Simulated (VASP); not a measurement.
# CuAu in VASP: further runs

The runs below take CuAu through single point, molecular dynamics, with PBEsol.

Program: VASP 6.6.1. These are calculated values, not measurements. Logs are shortened: lines on timing, memory, paths and dates and some standing lists are left out, and cuts for length are marked.

## (1) The cell of the first run

The typed cell holds 4 atoms: a = 5.621 Å, b = 2.811 Å, c = 3.685 Å, α = 90.00°, β = 90.00°, γ = 90.00°.

## (2) Single point, PBEsol

File INCAR:

```
SYSTEM = CuAu
PREC = Accurate
ENCUT = 520
EDIFF = 1E-7
ISMEAR = -1
SIGMA = 0.08
LREAL = .FALSE.
LASPH = .TRUE.
NELM = 80
ALGO = Normal
ISIF = 2
LWAVE = .FALSE.
LCHARG = .TRUE.
GGA = PS
LELF = .TRUE.
LVHAR = .TRUE.
NBANDS = 30
```

File KPOINTS:

```
regular mesh
0
G
  4 7 5
  0 0 0
```

File POSCAR:

```
CuAu
1.0
    5.6214989104      0.0000000000      0.0000000000
    0.0000000000      2.8107494552      0.0000000000
    0.0000000000      0.0000000000      3.6850000000
Cu Au
2 2
Direct
    0.2476622378      0.5048464912      0.4881696065
    0.7540296756      0.4974032806      0.4979948440
   -0.0027876907      0.0026473366      0.0033554953
    0.5027226804     -0.0045379356      0.0007739484
```

Potentials or basis: VASP PAW PBE potentials, release 64 (Cu, Au).

On the command line:

```console
> cat potpaw_PBE.64/Cu/POTCAR potpaw_PBE.64/Au/POTCAR > POTCAR
> mpirun -np 1 vasp_std > vasp.out
```

OUTCAR:

```text
SYSTEM = CuAu
   PREC = Accurate
   ENCUT = 520
   EDIFF = 1E-7
   ISMEAR = -1
   LREAL = .FALSE.
   LASPH = .TRUE.
   NELM = 80
   ISIF = 2
   GGA = PS

 ion  position               nearest neighbor table
   1  0.248  0.505  0.488-   3 2.67   3 2.68   4 2.68   4 2.71   4 2.74   3 2.75   3 2.75   4 2.77
                             2 2.78
   2  0.754  0.497  0.498-   3 2.67   3 2.68   3 2.70   4 2.70   4 2.71   3 2.71   4 2.72   4 2.72
                             1 2.78
   3  0.997  0.003  0.003-   2 2.67   1 2.67   1 2.68   2 2.68   2 2.70   2 2.71   1 2.75   1 2.75
                             4 2.78   4 2.84
   4  0.503  0.995  0.001-   1 2.68   2 2.70   1 2.71   2 2.71   2 2.72   2 2.72   1 2.74   1 2.77
                             3 2.78   3 2.84

  LATTYP: Found a simple orthorhombic cell.
 ALAT       =     2.8107494552
 B/A-ratio  =     1.3110382333
 C/A-ratio  =     2.0000000000

  Lattice vectors:

 A1 = (   0.0000000000,   2.8107494552,   0.0000000000)
 A2 = (   0.0000000000,   0.0000000000,   3.6850000000)
 A3 = (   5.6214989104,   0.0000000000,   0.0000000000)

Analysis of symmetry for initial positions (statically):
=====================================================================
 Subroutine PRICEL returns:
 Original cell was already a primitive cell.

 Routine SETGRP: Setting up the symmetry group for a
 simple orthorhombic supercell.

 Subroutine GETGRP returns: Found  1 space group operations
 (whereof  1 operations were pure point group operations)
 out of a pool of  8 trial point group operations.

The static configuration has the point symmetry C_1 .

Analysis of symmetry for dynamics (positions and initial velocities):
=====================================================================
 Subroutine PRICEL returns:
 Original cell was already a primitive cell.

 Routine SETGRP: Setting up the symmetry group for a
 simple orthorhombic supercell.

 Subroutine GETGRP returns: Found  1 space group operations
 (whereof  1 operations were pure point group operations)
 out of a pool of  8 trial point group operations.

The dynamic configuration has the point symmetry C_1 .

 Subroutine INISYM returns: Found  1 space group operations
 (whereof  1 operations are pure point group operations),
 and found     1 'primitive' translations

----------------------------------------------------------------------------------------

                                     Primitive cell

  volume of cell :      58.2253

  direct lattice vectors                    reciprocal lattice vectors
     5.621498910  0.000000000  0.000000000     0.177888498  0.000000000  0.000000000
     0.000000000  2.810749455  0.000000000     0.000000000  0.355776997  0.000000000
     0.000000000  0.000000000  3.685000000     0.000000000  0.000000000  0.271370421

  length of vectors
     5.621498910  2.810749455  3.685000000     0.177888498  0.355776997  0.271370421

  position of ions in fractional coordinates (direct lattice)
     0.247662238  0.504846491  0.488169607
     0.754029676  0.497403281  0.497994844
     0.997212309  0.002647337  0.003355495
     0.502722680  0.995462064  0.000773948

  ion indices of the primitive-cell ions
   primitive index   ion index
                 1           1
                 2           2
                 3           3
                 4           4

----------------------------------------------------------------------------------------

 KPOINTS: regular mesh

Automatic generation of k-mesh.
 Grid dimensions read from file:
 generate k-points for:    4    7    5

 Generating k-lattice:

  Cartesian coordinates                     Fractional coordinates (reciprocal lattice)
     0.044472125  0.000000000  0.000000000     0.250000000  0.000000000  0.000000000
     0.000000000  0.050825285  0.000000000     0.000000000  0.142857143  0.000000000
     0.000000000  0.000000000  0.054274084     0.000000000  0.000000000  0.200000000

  Length of vectors
     0.044472125  0.050825285  0.054274084

  Shift w.r.t. Gamma in fractional coordinates (k-lattice)
     0.000000000  0.000000000  0.000000000

 Subroutine IBZKPT returns following result:
 ===========================================

 Found     71 irreducible k-points:

 Following reciprocal coordinates:
            Coordinates               Weight
  0.000000  0.000000  0.000000      1.000000
  0.250000  0.000000  0.000000      2.000000
  0.500000  0.000000  0.000000      1.000000
  0.000000  0.142857  0.000000      2.000000
  0.250000  0.142857  0.000000      2.000000
 -0.250000  0.142857  0.000000      2.000000
[... 16 lines left out ...]
 -0.250000  0.142857 -0.200000      2.000000
 -0.250000 -0.142857  0.200000      2.000000
 [... further k-points ...]
   k-points           NKPTS =     71   k-points in BZ     NKDIM =     71   number of bands    NBANDS=     30
   number of dos      NEDOS =    301   number of ions     NIONS =      4
   total plane-waves  NPLWV =  28224
   dimension x,y,z NGX =    42 NGY =   24 NGZ =   28
   dimension x,y,z NGXF=    84 NGYF=   48 NGZF=   56
   ions per type =               2   2
   NGX,Y,Z   is equivalent  to a cutoff of  12.42, 14.20, 12.63 a.u.
   NGXF,Y,Z  is equivalent  to a cutoff of  24.84, 28.39, 25.26 a.u.
 SYSTEM =  CuAu
   PREC   = accura    normal or accurate (medium, high low for compatibility)
   ISTART =      0    job   : 0-new  1-cont  2-samecut
   ICHARG =      2    charge: 1-file 2-atom 10-const
   ISPIN  =      1    spin polarized calculation?
   LNONCOLLINEAR =      F non collinear calculations
   LSORBIT =      F    spin-orbit coupling
   LASPH  =      T    aspherical Exc in radial PAW
   ENCUT  =  520.0 eV  38.22 Ry    6.18 a.u.  10.45  5.23  6.85*2*pi/ulx,y,z
   NELM   =     80;   NELMIN=  2; NELMDL= -5     # of ELM steps
   EDIFF  = 0.1E-06   stopping-criterion for ELM
   LREAL  =      F    real-space projection
   EDIFFG = 0.1E-05   stopping-criterion for IOM
   NSW    =      0    number of steps for IOM
   IBRION =     -1    ionic relax: 0-MD 1-quasi-New 2-CG
   NFREE  =      0    steps in history (QN), initial steepest desc. (CG)
   ISIF   =      2    stress and relaxation
   ISYM   =      2    0-nonsym 1-usesym 2-fastsym
   POTIM  = 0.5000    time-step for ionic-motion
   TEBEG  =    0.0;   TEEND  =   0.0 temperature during run
   PSTRESS=    0.0 pullay stress
   NELECT =      44.0000    total number of electrons
   NUPDOWN=      -1.0000    fix difference up-down
   EMIN   =  10.00;   EMAX   =-10.00  energy-range for DOS
   EFERMI =   0.00;   METHOD = LEGACY
   ISMEAR =    -1;   SIGMA  =   0.08  broadening in eV -4-tet -1-fermi 0-gaus
   EFERMI_NEDOS =   21; number of points for ismear=-14 and -15
   IALGO  =     38    algorithm
   IMIX   =      4    mixing-type and parameters
     AMIX     =   0.40;   BMIX     =  1.00
     AMIX_MAG =   1.60;   BMIX_MAG =  1.00
  volume/ion in A,a.u.               =      14.56        98.23
  Fermi-wavevector in a.u.,A,eV,Ry     =   1.491152  2.817868 30.253005  2.223533
  Thomas-Fermi vector in A             =   2.603843
   LORBIT       =      0    0 simple, 1 ext, 2 COOP (PROOUT), +10 PAW based schemes
   GGA     = PS    functional components
   LHFCALC =     F    Hartree Fock is set to
   AEXX    =    0.0000 exact exchange contribution
   IVDW    =     0    specifies the selected vdW correction
   LEPSILON=     F    determine dielectric tensor
   LRPA    =     F    only Hartree local field effects (RPA)
 non-spin polarized calculation
  energy-cutoff  :      520.00
  volume of cell :       58.23
 maximum number of plane-waves:      1586
 NGX is ok and might be reduce to    42
   NGX = 21   NGY = 11   NGZ = 13

 number of electron      44.0000003 magnetization

 Free energy of the ion-electron system (eV)
  ---------------------------------------------------
  ext. energy  EPLUGINS =         0.00000000
  ---------------------------------------------------
  free energy    TOTEN  =       -16.69166070 eV

  energy without entropy =      -16.66326217  energy(sigma->0) =      -16.67746143

 E-fermi :   8.5880     XC(G=0): -12.8342

 val. band max:        8.5135045815   @ k =   0.5000   0.1429  -0.4000
 cond. band min:       8.6095064655   @ k =  -0.2500  -0.2857   0.4000
 fundamental gap:      0.0960018840
 Fermi energy:         8.5879809630

 k-point     1 :       0.0000    0.0000    0.0000
  band No.  band energies     occupation
      1      -1.2846      2.00000
      2       1.8071      2.00000
      3       1.9387      2.00000
      4       2.0962      2.00000
      5       3.0131      2.00000
      6       3.2115      2.00000
[... 22 lines left out ...]
     29      18.5318      0.00000
     30      19.8486      0.00000

 k-point     2 :       0.2500    0.0000    0.0000
  band No.  band energies     occupation
      1      -0.9256      2.00000
      2       1.2363      2.00000
      3       2.0926      2.00000
      4       2.3230      2.00000
      5       2.8519      2.00000
      6       3.2183      2.00000
[... 22 lines left out ...]
     29      19.1327      0.00000
     30      21.1202      0.00000

 k-point     3 :       0.5000    0.0000    0.0000
  band No.  band energies     occupation
      1      -0.0203      2.00000
      2       0.1125      2.00000
      3       2.3720      2.00000
      4       2.4586      2.00000
      5       2.9774      2.00000
      6       3.0935      2.00000
[... 22 lines left out ...]
     29      20.6989      0.00000
     30      20.8441      0.00000

 k-point     4 :       0.0000    0.1429    0.0000
  band No.  band energies     occupation
      1      -0.8179      2.00000
      2       2.1345      2.00000
      3       2.3698      2.00000
      4       2.3930      2.00000
      5       2.9536      2.00000
      6       3.0760      2.00000
[... 616 lines left out ...]
     29      19.9016      0.00000
     30      20.3272      0.00000

 k-point    23 :      -0.2500    0.1429   -0.2000
  band No.  band energies     occupation
      1      -0.0089      2.00000
      2       1.8241      2.00000
      3       2.4680      2.00000
      4       2.6466      2.00000
      5       2.7321      2.00000
      6       3.4480      2.00000
[... 22 lines left out ...]
     29      19.9003      0.00000
     30      20.3272      0.00000

 k-point    24 :      -0.2500   -0.1429    0.2000
  band No.  band energies     occupation
      1      -0.0088      2.00000
      2       1.8228      2.00000
      3       2.4711      2.00000
      4       2.6452      2.00000
      5       2.7322      2.00000
      6       3.4464      2.00000
[... 22 lines left out ...]
     29      19.8998      0.00000
     30      20.3268      0.00000

 [... further k-points ...]

------------------------ aborting loop because EDIFF is reached ----------------------------------------

  FORCE on cell =-STRESS in cart. coord.  units (eV):
  Direction    XX          YY          ZZ          XY          YZ          ZX
  --------------------------------------------------------------------------------------
  -------------------------------------------------------------------------------------
  Total       -0.7288902     -1.6892652     -1.3379253     -0.0019965     -0.0137478      0.0057853
  in kB      -20.0567673    -46.4832680    -36.8154981     -0.0549373     -0.3782949      0.1591935
  external PRESSURE =     -34.4518445 kB  Pullay stress =       0.0000000 kB

 VOLUME and BASIS-vectors are now :
 -----------------------------------------------------------------------------
  energy-cutoff  :      520.00
  volume of cell :       58.23
      direct lattice vectors                 reciprocal lattice vectors
     5.621498910  0.000000000  0.000000000     0.177888498  0.000000000  0.000000000
     0.000000000  2.810749455  0.000000000     0.000000000  0.355776997  0.000000000
     0.000000000  0.000000000  3.685000000     0.000000000  0.000000000  0.271370421

 POSITION                                       TOTAL-FORCE (eV/Angst)
 -----------------------------------------------------------------------------------
      1.39223      1.41900      1.79890         0.081992     -0.051806      0.305536
      4.23878      1.39808      1.83511        -0.116450      0.019792      0.109144
      5.60583      0.00744      0.01237         0.268028     -0.013873     -0.237637
      2.82606      2.79799      0.00285        -0.233570      0.045888     -0.177043
 -----------------------------------------------------------------------------------
    total drift:                                0.000009     -0.000200     -0.000384

  FREE ENERGIE OF THE ION-ELECTRON SYSTEM (eV)
  ---------------------------------------------------
  free  energy   TOTEN  =       -16.6916606957 eV

  energy  without entropy=      -16.6632621721  energy(sigma->0) =      -16.67746143
```

Run time: 2.1 min. Hardware: 1 thread of Intel Xeon Platinum 8259CL at 2.50GHz (Skylake/Cascade Lake), shared host; peak memory 0.25 GiB.

What came out:

- Free energy: -16.6917 eV
- Pressure: -3.4 GPa
- Largest force: 0.358 eV/Å
- Band gap on the k mesh: zero (bands 22 and 23 overlap by 2.39 eV)

Forces on the atoms (eV/Å):
```
Cu   0.082 -0.052  0.306
Cu  -0.116  0.020  0.109
Au   0.268 -0.014 -0.238
Au  -0.234  0.046 -0.177
```

Caveat: the cell stands under tension; the PAW data sets were made with another functional, which shifts forces and pressure a little; spin-orbit coupling is left out, which moves the levels of the heavy elements.

(Continued in part 2 of 2.)

The gap in the log of VASP goes by the Fermi energy; the results here count the filled bands.